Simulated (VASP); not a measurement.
# AgPdO2 (P1) in VASP: further runs

The runs below take AgPdO2 through single point, with PBEsol.

All numbers are computed with VASP 6.6.1; they aren't measurements. Logs are shortened: lines on timing, memory, paths and dates and some standing lists are left out, and cuts for length are marked.

## (1) The cell of the first run

The typed cell holds 16 atoms: a = 6.129 Å, b = 6.828 Å, c = 5.532 Å, α = 90.00°, β = 90.00°, γ = 90.00°.

## (2) Single point, PBEsol

INCAR reads:

```
SYSTEM = AgPdO2
ALGO     = Normal         ! electronic algorithm
EDIFF    = 1E-7           ! SCF threshold, eV
ENCUT    = 520            ! plane-wave cutoff, eV
GGA      = PS             ! functional
ISIF     = 2              ! what is computed and relaxed
ISMEAR   = -1             ! smearing method
LASPH    = .True.         ! aspherical terms in the spheres
LCHARG   = .False.        ! write CHGCAR
LREAL    = Auto         
LWAVE    = .False.        ! write WAVECAR
NBANDS   = 80             ! bands
NELM     = 80             ! most SCF steps
PREC     = Accurate       ! precision mode
SIGMA    = 0.05           ! smearing width, eV
```

KPOINTS reads:

```
k-points
0
Gamma
  2 1 2
  0 0 0
```

POSCAR reads:

```
AgPdO2
1.0
    6.1292000000      0.0000000000      0.0000000000
    0.0000000000      6.8282290000      0.0000000000
    0.0000000000      0.0000000000      5.5316030000
Ag Pd O
4 4 8
Direct
    0.2199797690      0.2432109409      0.4928589416
    0.2717972982      0.7400601239      0.4730635948
    0.7461658944      0.2659694044      0.4948836712
    0.7338151798      0.7287394726      0.4821025659
   -0.0064119298      0.0151869540      0.0238267280
    0.0142269791      0.5132956144     -0.0055137724
    0.5086960778     -0.0309304213      0.0172825129
    0.5098381518      0.5278967650      0.0051883694
    0.2588918619     -0.0207813768      0.2541758691
    0.2440775305      0.0271226990      0.7834799424
    0.2542093585      0.4742518155      0.2442691567
    0.2663969197      0.5195637112      0.7607378910
    0.7404065783     -0.0283382411      0.2621120858
    0.7516152190      0.0027825663      0.7838234233
    0.7487763493      0.4938908757      0.2422986610
    0.7506526137      0.5105276932      0.7827206689
```

Potentials or basis: VASP PAW PBE potentials, release 64 (Ag, Pd, O).

The run is started by

```
$ cat potpaw_PBE.64/Ag/POTCAR potpaw_PBE.64/Pd/POTCAR potpaw_PBE.64/O/POTCAR > POTCAR
$ mpirun -np 1 vasp_std > vasp.out
```

OUTCAR:

```text
SYSTEM = AgPdO2
   EDIFF = 1E-7
   ENCUT = 520
   GGA = PS
   ISIF = 2
   ISMEAR = -1
   LASPH = .True.
   LREAL = Auto
   NELM = 80
   PREC = Accurate

 ion  position               nearest neighbor table
   1  0.220  0.243  0.493-  11 2.10  10 2.19   9 2.25  12 2.42   3 2.91   3 3.23   5 3.33   2 3.41
                             2 3.45
   2  0.272  0.740  0.473-   9 2.03  12 2.19  11 2.22  10 2.61   4 2.83   4 3.30   7 3.30   8 3.31
                             1 3.41   6 3.45   1 3.45
   3  0.746  0.266  0.495-  15 2.09  16 2.31  13 2.39  14 2.41   1 2.91   4 3.16   1 3.23   5 3.47

   4  0.734  0.729  0.482-  13 2.06  15 2.08  16 2.24  14 2.51   2 2.83   3 3.16   8 3.27   2 3.30
                             7 3.35   8 3.48   6 3.52
   5  0.994  0.015  0.024-  14 1.99  10 2.03  13 2.06   9 2.08   7 2.99   7 3.17   1 3.33   6 3.41
                             6 3.43   3 3.47
   6  0.014  0.513  0.994-  16 2.00  12 2.02  11 2.04  15 2.13   8 3.04   8 3.09   5 3.41   5 3.43
                             2 3.45   4 3.52
   7  0.509  0.969  0.017-  13 1.96  14 1.98   9 2.02  10 2.11   5 2.99   8 3.01   5 3.17   2 3.30
                             4 3.35
   8  0.510  0.528  0.005-  16 1.93  15 1.98  12 2.01  11 2.08   7 3.01   6 3.04   6 3.09   4 3.27
                             2 3.31   4 3.48
   9  0.259  0.979  0.254-   7 2.02   2 2.03   5 2.08   1 2.25
  10  0.244  0.027  0.783-   5 2.03   7 2.11   1 2.19   2 2.61
  11  0.254  0.474  0.244-   6 2.04   8 2.08   1 2.10   2 2.22
  12  0.266  0.520  0.761-   8 2.01   6 2.02   2 2.19   1 2.42
  13  0.740  0.972  0.262-   7 1.96   5 2.06   4 2.06   3 2.39
  14  0.752  0.003  0.784-   7 1.98   5 1.99   3 2.41   4 2.51
  15  0.749  0.494  0.242-   8 1.98   4 2.08   3 2.09   6 2.13
  16  0.751  0.511  0.783-   8 1.93   6 2.00   4 2.24   3 2.31

  LATTYP: Found a simple orthorhombic cell.
 ALAT       =     5.5316030000
 B/A-ratio  =     1.1080332410
 C/A-ratio  =     1.2344033005

  Lattice vectors:

 A1 = (   0.0000000000,   0.0000000000,   5.5316030000)
 A2 = (   6.1292000000,   0.0000000000,   0.0000000000)
 A3 = (   0.0000000000,   6.8282290000,   0.0000000000)

Analysis of symmetry for initial positions (statically):
=====================================================================
 Subroutine PRICEL returns:
 Original cell was already a primitive cell.

 Routine SETGRP: Setting up the symmetry group for a
 simple orthorhombic supercell.

 Subroutine GETGRP returns: Found  1 space group operations
 (whereof  1 operations were pure point group operations)
 out of a pool of  8 trial point group operations.

The static configuration has the point symmetry C_1 .

Analysis of symmetry for dynamics (positions and initial velocities):
=====================================================================
 Subroutine PRICEL returns:
 Original cell was already a primitive cell.

 Routine SETGRP: Setting up the symmetry group for a
 simple orthorhombic supercell.

 Subroutine GETGRP returns: Found  1 space group operations
 (whereof  1 operations were pure point group operations)
 out of a pool of  8 trial point group operations.

The dynamic configuration has the point symmetry C_1 .

 Subroutine INISYM returns: Found  1 space group operations
 (whereof  1 operations are pure point group operations),
 and found     1 'primitive' translations

----------------------------------------------------------------------------------------

                                     Primitive cell

  volume of cell :     231.5063

  direct lattice vectors                    reciprocal lattice vectors
     6.129200000  0.000000000  0.000000000     0.163153429  0.000000000  0.000000000
     0.000000000  6.828229000  0.000000000     0.000000000  0.146450859  0.000000000
     0.000000000  0.000000000  5.531603000     0.000000000  0.000000000  0.180779423

  length of vectors
     6.129200000  6.828229000  5.531603000     0.163153429  0.146450859  0.180779423

  position of ions in fractional coordinates (direct lattice)
     0.219979769  0.243210941  0.492858942
     0.271797298  0.740060124  0.473063595
     0.746165894  0.265969404  0.494883671
     0.733815180  0.728739473  0.482102566
     0.993588070  0.015186954  0.023826728
     0.014226979  0.513295614  0.994486228
[... 8 lines left out ...]
     0.748776349  0.493890876  0.242298661
     0.750652614  0.510527693  0.782720669

  ion indices of the primitive-cell ions
   primitive index   ion index
                 1           1
                 2           2
                 3           3
                 4           4
                 5           5
                 6           6
[... 8 lines left out ...]
                15          15
                16          16

----------------------------------------------------------------------------------------

 KPOINTS: k-points

Automatic generation of k-mesh.
 Grid dimensions read from file:
 generate k-points for:    2    1    2

[... 52 lines left out ...]
   PSTRESS=    0.0 pullay stress
   NELECT =     132.0000    total number of electrons
   NUPDOWN=      -1.0000    fix difference up-down
   EMIN   =  10.00;   EMAX   =-10.00  energy-range for DOS
   EFERMI =   0.00;   METHOD = LEGACY
   ISMEAR =    -1;   SIGMA  =   0.05  broadening in eV -4-tet -1-fermi 0-gaus
   EFERMI_NEDOS =   21; number of points for ismear=-14 and -15
   IALGO  =     38    algorithm
   IMIX   =      4    mixing-type and parameters
     AMIX     =   0.40;   BMIX     =  1.00
     AMIX_MAG =   1.60;   BMIX_MAG =  1.00
  volume/ion in A,a.u.               =      14.47        97.64
  Fermi-wavevector in a.u.,A,eV,Ry     =   1.357517  2.565335 25.073518  1.842852
  Thomas-Fermi vector in A             =   2.484428
   LORBIT       =      0    0 simple, 1 ext, 2 COOP (PROOUT), +10 PAW based schemes
   GGA     = PS    functional components
   LHFCALC =     F    Hartree Fock is set to
   AEXX    =    0.0000 exact exchange contribution
   IVDW    =     0    specifies the selected vdW correction
   LEPSILON=     F    determine dielectric tensor
   LRPA    =     F    only Hartree local field effects (RPA)
 non-spin polarized calculation
  energy-cutoff  :      520.00
  volume of cell :      231.51
 maximum number of plane-waves:      6239
 NGX is ok and might be reduce to    48
   NGX = 23   NGY = 25   NGZ = 21

 number of electron     132.0000002 magnetization

 Free energy of the ion-electron system (eV)
  ---------------------------------------------------
  ext. energy  EPLUGINS =         0.00000000
  ---------------------------------------------------
  free energy    TOTEN  =       -81.76239994 eV

  energy without entropy =      -81.70935247  energy(sigma->0) =      -81.73587621

 E-fermi :   4.7522     XC(G=0): -11.0933

 val. band max:        4.7183498439   @ k =   0.0000   0.0000   0.0000
 cond. band min:       4.7562177873   @ k =   0.0000   0.0000   0.5000
 fundamental gap:      0.0378679434
 Fermi energy:         4.7522370443

 k-point     1 :       0.0000    0.0000    0.0000
  band No.  band energies     occupation
      1     -14.2656      2.00000
      2     -13.9472      2.00000
      3     -13.6529      2.00000
      4     -13.5982      2.00000
      5     -13.4196      2.00000
      6     -13.1648      2.00000
[... 70 lines left out ...]
     77       9.4860      0.00000
     78       9.9458      0.00000

 k-point     2 :       0.5000    0.0000    0.0000
  band No.  band energies     occupation
      1     -14.1042      2.00000
      2     -13.8082      2.00000
      3     -13.7665      2.00000
      4     -13.5965      2.00000
      5     -13.5220      2.00000
      6     -13.2022      2.00000
[... 70 lines left out ...]
     77      10.2024      0.00000
     78      10.3897      0.00000

 k-point     3 :       0.0000    0.0000    0.5000
  band No.  band energies     occupation
      1     -14.0996      2.00000
      2     -13.8962      2.00000
      3     -13.7604      2.00000
      4     -13.5783      2.00000
      5     -13.4094      2.00000
      6     -13.2835      2.00000
[... 70 lines left out ...]
     77       9.2886      0.00000
     78       9.3890      0.00000

 k-point     4 :       0.5000    0.0000    0.5000
  band No.  band energies     occupation
      1     -13.9714      2.00000
      2     -13.7748      2.00000
      3     -13.6913      2.00000
      4     -13.6128      2.00000
      5     -13.5515      2.00000
      6     -13.3395      2.00000
[... 70 lines left out ...]
     77       9.3355      0.00000
     78       9.5805      0.00000
 [bands above 78 left out]

------------------------ aborting loop because EDIFF is reached ----------------------------------------

  FORCE on cell =-STRESS in cart. coord.  units (eV):
  Direction    XX          YY          ZZ          XY          YZ          ZX
  --------------------------------------------------------------------------------------
  -------------------------------------------------------------------------------------
  Total      -10.0004917     -2.3623877    -10.9985947      0.0903371      0.3008617      0.5004771
  in kB      -69.2100337    -16.3492892    -76.1175684      0.6251925      2.0821626      3.4636336
  external PRESSURE =     -53.8922971 kB  Pullay stress =       0.0000000 kB

 VOLUME and BASIS-vectors are now :
 -----------------------------------------------------------------------------
  energy-cutoff  :      520.00
  volume of cell :      231.51
      direct lattice vectors                 reciprocal lattice vectors
     6.129200000  0.000000000  0.000000000     0.163153429  0.000000000  0.000000000
     0.000000000  6.828229000  0.000000000     0.000000000  0.146450859  0.000000000
     0.000000000  0.000000000  5.531603000     0.000000000  0.000000000  0.180779423

 POSITION                                       TOTAL-FORCE (eV/Angst)
 -----------------------------------------------------------------------------------
      1.34830      1.66070      2.72630         0.758479     -0.149820      0.548522
      1.66590      5.05330      2.61680        -0.567167     -0.180426      1.197572
      4.57340      1.81610      2.73750        -0.131429     -1.802206      0.617417
      4.49770      4.97600      2.66680         0.600862      0.922255      1.534918
      6.08990      0.10370      0.13180         1.059949     -0.995513     -0.192497
      0.08720      3.50490      5.50110        -0.425561     -0.674530      0.790906
[... 8 lines left out ...]
      4.58940      3.37240      1.34030         0.851632      0.159069     -0.544160
      4.60090      3.48600      4.32970         0.651622      0.640399     -1.611429
 -----------------------------------------------------------------------------------
    total drift:                                0.002653     -0.007140     -0.002356

  FREE ENERGIE OF THE ION-ELECTRON SYSTEM (eV)
  ---------------------------------------------------
  free  energy   TOTEN  =       -81.7623999447 eV

  energy  without entropy=      -81.7093524667  energy(sigma->0) =      -81.73587621
```

It took 2.6 min on 1 thread of Intel Xeon Platinum 8259CL at 2.50GHz (Skylake/Cascade Lake), shared host; peak memory 0.34 GiB.

What came out:

```yaml
Free_energy: -81.7624 eV
Pressure: -5.4 GPa
Largest_force: 2.099 eV/Å
Band_gap_on_the_k_mesh: zero (bands 66 and 67 overlap by 0.04 eV)
```

Forces on the atoms (eV/Å):
```
Ag   0.758 -0.150  0.549
Ag  -0.567 -0.180  1.198
Ag  -0.131 -1.802  0.617
Ag   0.601  0.922  1.535
Pd   1.060 -0.996 -0.192
Pd  -0.426 -0.675  0.791
Pd  -1.678  0.888 -0.896
Pd  -1.141 -0.698  0.417
O   -0.265  0.574 -0.250
O   -0.080 -0.522  0.013
O   -0.088  0.861 -0.616
O   -0.094  0.030 -0.377
O    0.492  0.746 -0.082
O    0.055  0.202 -0.551
O    0.852  0.159 -0.544
O    0.652  0.640 -1.611
```

Stress tensor (GPa, compression positive):
```
-6.92  0.06  0.35
 0.06 -1.63  0.21
 0.35  0.21 -7.61
```

Caveat: the k points lie up to 0.92 Å⁻¹ apart, too coarse for converged energies, forces and pressures; the PAW data sets were made with another functional, which shifts forces and pressure a little.

## (3) Single point, PBEsol

INCAR reads:

```
  ALGO = Normal
  EDIFF = 1E-7
  ENCUT = 520
  GGA = PS
  ISIF = 2
  ISMEAR = -1
  LASPH = True
  LCHARG = False
  LREAL = Auto
  LWAVE = False
  NBANDS = 80
  NELM = 60
  PREC = Accurate
  SIGMA = 0.05
```

KPOINTS reads:

```
k-points
0
Gamma
  2 1 2
```

POSCAR reads:

```
AgPdO2
1.0
    6.1292000000      0.0000000000      0.0000000000
    0.0000000000      6.8282290000      0.0000000000
    0.0000000000      0.0000000000      5.5316030000
Ag Pd O
4 4 8
Direct
    0.2068785486      0.2407505665      0.4999816509
    0.2786007962      0.7364281426      0.4752148699
    0.7407002545      0.2487614285      0.5044469026
    0.7357403903      0.7406312823      0.4914850180
    0.0030835998      0.0105444618      0.0319979579
    0.0197415650      0.5171765622     -0.0159809010
    0.4910591921     -0.0400982451      0.0154566407
    0.5129217516      0.5429665584     -0.0009038971
    0.2453827579     -0.0193315133      0.2586411208
    0.2427723031     -0.0270055383      0.7838776572
    0.2619265157      0.5118311058      0.2181103742
    0.2744403837      0.5134127751      0.7527655184
    0.7381550610      0.0006004485      0.2641368153
    0.7612902173      0.0160803043      0.7690175886
    0.7836096065      0.5001736175      0.2130123944
    0.7708510083      0.5261979351      0.7317227936
```

Potentials or basis: VASP PAW PBE potentials, release 64 (Ag, Pd, O).

The run is started by

```
$ cat potpaw_PBE.64/Ag/POTCAR potpaw_PBE.64/Pd/POTCAR potpaw_PBE.64/O/POTCAR > POTCAR
$ mpirun -np 1 vasp_std > vasp.out
```

Run time: 2.7 min. Hardware: 1 thread of Intel Xeon Platinum 8259CL at 2.50GHz (Skylake/Cascade Lake), shared host; peak memory 0.34 GiB.

Results (log left out):

| Quantity | Value |
| --- | --- |
| Free energy | -81.7624 eV |
| Pressure | -6.0 GPa |
| Largest force | 2.382 eV/Å |
| Band gap on the k mesh | zero (bands 66 and 67 overlap by 0.04 eV) |

Forces on the atoms (eV/Å):
```
Ag   0.745  0.117  0.293
Ag  -0.897  0.366  1.598
Ag   0.201  0.717  0.015
Ag   0.917  1.901 -0.451
Pd  -1.642 -0.841 -1.506
Pd  -0.112 -0.040 -1.315
Pd   1.242  1.189 -0.328
Pd   1.572 -0.685 -1.437
O    0.539  0.216  0.343
O    0.114  0.248 -0.333
O    0.028 -0.627  0.679
O   -0.115  0.060 -0.551
O   -0.254 -0.618 -0.229
O   -0.416 -0.791  0.966
O   -1.214  0.147  1.050
O   -0.708 -1.358  1.208
```

Stress tensor (GPa, compression positive):
```
-6.86 -0.38  0.55
-0.38 -2.80 -1.13
 0.55 -1.13 -8.31
```

Levels at points of the mesh, in eV from the Fermi level:
```tsv
k point	band 62	band 63	band 64	band 65	band 66	band 67	band 68	band 69	band 70	band 71
(0.00, 0.00, 0.00)	-0.59	-0.44	-0.42	-0.36	-0.16	-0.01	0.60	0.96	1.53	1.81
(0.50, 0.00, 0.00)	-0.82	-0.77	-0.62	-0.37	-0.29	0.25	0.41	1.31	1.55	1.77
(0.00, 0.00, 0.50)	-1.08	-0.60	-0.56	-0.45	0.03	0.26	0.78	1.12	1.13	1.97
(0.50, 0.00, 0.50)	-0.72	-0.62	-0.49	-0.29	-0.22	0.11	0.35	0.40	0.57	1.06
```

Caveat: the k points lie up to 0.92 Å⁻¹ apart, too coarse for converged energies, forces and pressures; the PAW data sets were made with another functional, which shifts forces and pressure a little.

## (4) Single point, PBEsol

INCAR reads:

```
ALGO = Normal
EDIFF = 1E-7
ENCUT = 520
GGA = PS
ISIF = 2
ISMEAR = -1
LASPH = True
LCHARG = False
LREAL = Auto
LWAVE = False
NBANDS = 80
NELM = 100
PREC = Accurate
SIGMA = 0.05
```

KPOINTS is that of step 3.

POSCAR reads:

```
AgPdO2
1.0
    6.1292000000      0.0000000000      0.0000000000
    0.0000000000      6.8282290000      0.0000000000
    0.0000000000      0.0000000000      5.5316030000
Ag Pd O
4 4 8
Direct
    0.2147099132      0.2415560462      0.5168845270
    0.2633948966      0.7395914812      0.5094906486
    0.7363277426      0.2366060072      0.5194877507
    0.7590876460      0.7741392387      0.5063270086
   -0.0079618874     -0.0180866810      0.0104490507
    0.0171637408      0.5156974085     -0.0346011816
    0.4887913594     -0.0265222505      0.0074661902
    0.5290576258      0.5375478766     -0.0291777989
    0.2441264765     -0.0008933502      0.2511387748
    0.2387424134     -0.0296270087      0.7604847998
    0.2665437577      0.5213943469      0.2065585690
    0.2702310253      0.5055190738      0.7233888621
    0.7259022385     -0.0007176092      0.2536877646
    0.7372740325     -0.0289533348      0.7926093033
    0.7546988188      0.5433326855      0.2327173516
    0.7609475951      0.4871834263      0.7326809245
```

The run is started by

```
$ cat potpaw_PBE.64/Ag/POTCAR potpaw_PBE.64/Pd/POTCAR potpaw_PBE.64/O/POTCAR > POTCAR
$ mpirun -np 1 vasp_std > vasp.out
```

Run time: 2.8 min. Hardware: 1 thread of Intel Xeon Platinum 8259CL at 2.50GHz (Skylake/Cascade Lake), shared host; peak memory 0.34 GiB.

The run converged. Its results:

- Free energy: -82.0000 eV
- Pressure: -6.2 GPa
- Largest force: 2.447 eV/Å
- Band gap on the k mesh: 0.09 eV (least direct gap 0.14 eV)

Forces in eV/Å, atoms in the order of the input:
```
Ag   0.681  0.100 -0.418
Ag  -0.349  1.042 -1.925
Ag  -0.038  0.484 -0.643
Ag  -0.113 -2.427 -0.293
Pd  -0.165 -0.250  0.838
Pd   0.127  0.365  1.173
Pd  -1.002 -0.025  0.864
Pd  -1.745 -0.508  0.903
O   -0.328 -0.436  0.074
O   -0.066  0.281  0.647
O    0.028  0.263 -0.167
O    0.008 -1.015  0.951
O    0.772  0.658 -0.021
O    0.617  0.705 -1.014
O    0.781 -0.298 -0.998
O    0.794  1.062  0.031
```

Stress tensor (GPa, compression positive):
```
-8.20 -0.13 -0.01
-0.13 -1.17 -1.40
-0.01 -1.40 -9.12
```

Levels at points of the mesh, in eV from the valence-band top:
```tsv
k point	band 62	band 63	band 64	band 65	band 66	band 67	band 68	band 69	band 70	band 71
(0.00, 0.00, 0.00)	-0.53	-0.46	-0.40	-0.29	-0.05	0.09	0.77	1.20	1.71	1.91
(0.50, 0.00, 0.00)	-0.86	-0.77	-0.68	-0.26	-0.24	0.42	0.50	1.39	1.56	1.82
(0.00, 0.00, 0.50)	-0.97	-0.64	-0.41	-0.32	-0.05	0.30	0.89	1.22	1.29	1.91
(0.50, 0.00, 0.50)	-0.71	-0.55	-0.45	-0.13	0.00	0.24	0.27	0.43	0.57	1.22
```

Caveat: the k points lie up to 0.92 Å⁻¹ apart, too coarse for converged energies, forces and pressures; semilocal functionals underestimate gaps, and a narrow one can read as zero; the PAW data sets were made with another functional, which shifts forces and pressure a little.

## (5) Summary

```csv
cell,gap on the mesh (eV),pressure (GPa),largest force (eV/Å)
"as given, atomic positions A",none,-5.4,2.10
"as given, atomic positions B",none,-6.0,2.38
"as given, atomic positions C",0.09,-6.2,2.45
```

Alike in all rows: task single point; level PBEsol; potentials or basis VASP PAW PBE potentials, release 64 (Ag, Pd, O); no spin polarisation; k mesh 2 × 1 × 2; cutoff (eV) 520; smearing fermi-dirac 0.05 eV.

Caveats: all runs use coarse meshes; the PAW data sets were made with another functional, which shifts forces and pressure a little; semilocal functionals underestimate gaps, and a narrow one can read as zero (at least some runs).

Total energies depend on the potentials used, so only differences within one code and one set of settings carry meaning.

The gap in the log of VASP goes by the Fermi energy; the results here count the filled bands.